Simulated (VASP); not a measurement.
# CuTe (Pmmn) in VASP: single point with PBEsol

Aim: the single point of CuTe with PBEsol.

Everything below comes from runs of VASP 6.6.1. Logs are shortened: lines on timing, memory, paths and dates and some standing lists are left out, and cuts for length are marked.

### 1 Starting point

It takes space group Pmmn (No. 59, orthorhombic). Conventional cell: a = 3.100 Å, b = 4.020 Å, c = 6.860 Å, α = 90.00°, β = 90.00°, γ = 90.00°. Around Cu (site symmetry mm2) lie 4 Te at 2.54 to 2.73 Å and 4 Cu at 2.63 Å. Te (site symmetry mm2) is surrounded by 4 Cu at 2.54 to 2.73 Å.

### 2 Single point, PBEsol

INCAR reads:

```
PREC = Accurate
ENCUT = 520
EDIFF = 1E-6
ISMEAR = 0
SIGMA = 0.1
LREAL = False
LASPH = True
NELM = 100
ALGO = Normal
ISIF = 2
LWAVE = False
LCHARG = True
GGA = PS
LELF = True
LVHAR = True
NBANDS = 25
```

KPOINTS reads:

```
Automatic mesh
0
Gamma
  6 4 4
```

POSCAR reads:

```
CuTe
1.0
    3.1000000000      0.0000000000      0.0000000000
    0.0000000000      4.0200000000      0.0000000000
    0.0000000000      0.0000000000      6.8600000000
Cu Te
2 2
Direct
    0.0000000000      0.5000000000      0.4490000000
    0.5000000000      0.0000000000      0.5510000000
    0.0000000000      0.0000000000      0.2230000000
    0.5000000000      0.5000000000      0.7770000000
```

Potentials or basis: VASP PAW PBE potentials, release 64 (Cu, Te).

Command:

```sh
> cat potpaw_PBE.64/Cu/POTCAR potpaw_PBE.64/Te/POTCAR > POTCAR
> mpirun -np 1 vasp_std > vasp.out
```

OUTCAR:

```text
PREC = Accurate
   ENCUT = 520
   EDIFF = 1E-6
   ISMEAR = 0
   LREAL = False
   LASPH = True
   NELM = 100
   ISIF = 2
   GGA = PS

 ion  position               nearest neighbor table
   1  0.000  0.500  0.449-   3 2.54   3 2.54   2 2.63   2 2.63   2 2.63   2 2.63   4 2.73   4 2.73

   2  0.500  0.000  0.551-   4 2.54   4 2.54   1 2.63   1 2.63   1 2.63   1 2.63   3 2.73   3 2.73

   3  0.000  0.000  0.223-   1 2.54   1 2.54   2 2.73   2 2.73
   4  0.500  0.500  0.777-   2 2.54   2 2.54   1 2.73   1 2.73

  LATTYP: Found a simple orthorhombic cell.
 ALAT       =     3.1000000000
 B/A-ratio  =     1.2967741935
 C/A-ratio  =     2.2129032258

  Lattice vectors:

 A1 = (   3.1000000000,   0.0000000000,   0.0000000000)
 A2 = (   0.0000000000,   4.0200000000,   0.0000000000)
 A3 = (   0.0000000000,   0.0000000000,   6.8600000000)

Analysis of symmetry for initial positions (statically):
=====================================================================
 Subroutine PRICEL returns:
 Original cell was already a primitive cell.

 Routine SETGRP: Setting up the symmetry group for a
 simple orthorhombic supercell.

 Subroutine GETGRP returns: Found  8 space group operations
 (whereof  4 operations were pure point group operations)
 out of a pool of  8 trial point group operations.

The static configuration has the point symmetry C_2v.
 The point group associated with its full space group is D_2h.

Analysis of symmetry for dynamics (positions and initial velocities):
=====================================================================
 Subroutine PRICEL returns:
 Original cell was already a primitive cell.

 Routine SETGRP: Setting up the symmetry group for a
 simple orthorhombic supercell.

 Subroutine GETGRP returns: Found  8 space group operations
 (whereof  4 operations were pure point group operations)
 out of a pool of  8 trial point group operations.

The dynamic configuration has the point symmetry C_2v.
 The point group associated with its full space group is D_2h.

 Subroutine INISYM returns: Found  8 space group operations
 (whereof  4 operations are pure point group operations),
 and found     1 'primitive' translations

----------------------------------------------------------------------------------------

                                     Primitive cell

  volume of cell :      85.4893

  direct lattice vectors                    reciprocal lattice vectors
     3.100000000  0.000000000  0.000000000     0.322580645  0.000000000  0.000000000
[... 92 lines left out ...]
   EDIFFG = 0.1E-04   stopping-criterion for IOM
   NSW    =      0    number of steps for IOM
   IBRION =     -1    ionic relax: 0-MD 1-quasi-New 2-CG
   NFREE  =      0    steps in history (QN), initial steepest desc. (CG)
   ISIF   =      2    stress and relaxation
   ISYM   =      2    0-nonsym 1-usesym 2-fastsym
   POTIM  = 0.5000    time-step for ionic-motion
   TEBEG  =    0.0;   TEEND  =   0.0 temperature during run
   PSTRESS=    0.0 pullay stress
   NELECT =      34.0000    total number of electrons
   NUPDOWN=      -1.0000    fix difference up-down
   EMIN   =  10.00;   EMAX   =-10.00  energy-range for DOS
   EFERMI =   0.00;   METHOD = LEGACY
   ISMEAR =     0;   SIGMA  =   0.10  broadening in eV -4-tet -1-fermi 0-gaus
   EFERMI_NEDOS =   21; number of points for ismear=-14 and -15
   IALGO  =     38    algorithm
   IMIX   =      4    mixing-type and parameters
     AMIX     =   0.40;   BMIX     =  1.00
     AMIX_MAG =   1.60;   BMIX_MAG =  1.00
  volume/ion in A,a.u.               =      21.37       144.23
  Fermi-wavevector in a.u.,A,eV,Ry     =   1.203919  2.275077 19.720562  1.449420
  Thomas-Fermi vector in A             =   2.339659
   LORBIT       =      0    0 simple, 1 ext, 2 COOP (PROOUT), +10 PAW based schemes
   GGA     = PS    functional components
   LHFCALC =     F    Hartree Fock is set to
   AEXX    =    0.0000 exact exchange contribution
   IVDW    =     0    specifies the selected vdW correction
   LEPSILON=     F    determine dielectric tensor
   LRPA    =     F    only Hartree local field effects (RPA)
 non-spin polarized calculation
 Gauss-broadening in eV      SIGMA  =   0.10
  energy-cutoff  :      520.00
  volume of cell :       85.49
 maximum number of plane-waves:      2320
 NGX is ok and might be reduce to    24
   NGX = 11   NGY = 15   NGZ = 25

 number of electron      34.0000022 magnetization

 Free energy of the ion-electron system (eV)
  ---------------------------------------------------
  ext. energy  EPLUGINS =         0.00000000
  ---------------------------------------------------
  free energy    TOTEN  =       -15.77343313 eV

  energy without entropy =      -15.76832537  energy(sigma->0) =      -15.77087925

 E-fermi :   7.1437     XC(G=0): -10.4929

 val. band max:        7.1306417968   @ k =   0.1667   0.0000   0.2500
 cond. band min:       7.2090156957   @ k =   0.1667   0.2500   0.5000
 fundamental gap:      0.0783738989
 Fermi energy:         7.1437172405

 k-point     1 :       0.0000    0.0000    0.0000
  band No.  band energies     occupation
      1      -6.4864      2.00000
      2      -5.3866      2.00000
      3       0.1105      2.00000
      4       2.5705      2.00000
      5       2.6051      2.00000
      6       3.5058      2.00000
[... 661 lines left out ...]
     24      13.8066      0.00000
     25      14.0767      0.00000

 [... further k-points ...]

------------------------ aborting loop because EDIFF is reached ----------------------------------------

  FORCE on cell =-STRESS in cart. coord.  units (eV):
  Direction    XX          YY          ZZ          XY          YZ          ZX
  --------------------------------------------------------------------------------------
  -------------------------------------------------------------------------------------
  Total        1.6589857      0.1697595      0.5902138      0.0000000      0.0000000      0.0000000
  in kB       31.0914781      3.1815064     11.0613485      0.0000000      0.0000000      0.0000000
  external PRESSURE =      15.1114443 kB  Pullay stress =       0.0000000 kB

 VOLUME and BASIS-vectors are now :
 -----------------------------------------------------------------------------
  energy-cutoff  :      520.00
  volume of cell :       85.49
      direct lattice vectors                 reciprocal lattice vectors
     3.100000000  0.000000000  0.000000000     0.322580645  0.000000000  0.000000000
     0.000000000  4.020000000  0.000000000     0.000000000  0.248756219  0.000000000
     0.000000000  0.000000000  6.860000000     0.000000000  0.000000000  0.145772595

 POSITION                                       TOTAL-FORCE (eV/Angst)
 -----------------------------------------------------------------------------------
      0.00000      2.01000      3.08014         0.000000      0.000000      0.278203
      1.55000      0.00000      3.77986         0.000000      0.000000     -0.278203
      0.00000      0.00000      1.52978         0.000000      0.000000     -0.182326
      1.55000      2.01000      5.33022         0.000000      0.000000      0.182326
 -----------------------------------------------------------------------------------
    total drift:                                0.000000      0.000000      0.000000

  FREE ENERGIE OF THE ION-ELECTRON SYSTEM (eV)
  ---------------------------------------------------
  free  energy   TOTEN  =       -15.7734331253 eV

  energy  without entropy=      -15.7683253664  energy(sigma->0) =      -15.77087925
```

stdout:

```text
POSCAR found type information on POSCAR CuTe
 POSCAR found :  2 types and       4 ions
 scaLAPACK will be used
 -----------------------------------------------------------------------------
|                                                                             |
|                                                                             |
|     You enforced a specific xc type in the INCAR file but a different       |
|     I HOPE YOU KNOW WHAT YOU ARE DOING!                                     |
|                                                                             |
 -----------------------------------------------------------------------------

 LDA part: xc-table for (Slater+PW92), standard interpolation
 POSCAR, INCAR and KPOINTS ok, starting setup
 FFT: planning ... GRIDC
 FFT: planning ... GRID_SOFT
 FFT: planning ... GRID
 WAVECAR not read
 entering main loop
```

Wall time 40 s (1 thread of Intel Xeon 6975P-C (Granite Rapids), shared host); peak memory 0.22 GiB.

What came out:

```yaml
Free_energy: -15.7734 eV
Pressure: 1.5 GPa
Largest_force: 0.278 eV/Å
Band_gap_on_the_k_mesh: none (metal or under the smearing width)
```

Forces in eV/Å, atoms in the order of the input:
```
Cu   0.000  0.000  0.278
Cu   0.000  0.000 -0.278
Te   0.000  0.000 -0.182
Te   0.000  0.000  0.182
```

Stress tensor (GPa, compression positive):
```
3.11 0.00 0.00
0.00 0.32 0.00
0.00 0.00 1.11
```

Levels at points of the mesh, in eV from the Fermi level:
```csv
k point,band 14,band 15,band 16,band 17,band 18,band 19,band 20,band 21
"(0.00, 0.00, 0.00)",-2.15,-1.09,0.15,1.49,1.81,2.30,3.33,3.63
"(0.50, 0.00, 0.00)",-2.62,-1.54,-1.54,0.41,0.41,3.14,3.14,5.12
"(0.00, 0.50, 0.00)",-2.61,-2.49,-2.49,3.05,3.05,4.32,4.32,5.97
"(0.50, 0.50, 0.00)",-2.39,-1.98,-1.98,-1.87,-1.87,1.98,1.98,2.33
"(0.00, 0.00, 0.50)",-2.30,-2.15,-0.58,2.16,2.35,2.82,2.83,4.51
"(0.50, 0.00, 0.50)",-2.51,-0.76,-0.76,0.43,0.43,1.36,1.36,5.30
"(0.00, 0.50, 0.50)",-2.61,-2.05,-2.05,1.56,1.56,3.06,3.06,8.21
"(0.50, 0.50, 0.50)",-2.46,-2.22,-2.22,-1.72,-1.72,3.36,3.36,3.63
```

Caveat: the k mesh is coarse (spacing up to 0.39 Å⁻¹), so the values aren't converged; the PAW data sets were made with another functional, which shifts forces and pressure a little; this functional lacks dispersion, which binds the layers, so the pressure and a relaxed spacing across them are unreliable. Spin-orbit coupling is left out, which matters for the levels of Te.
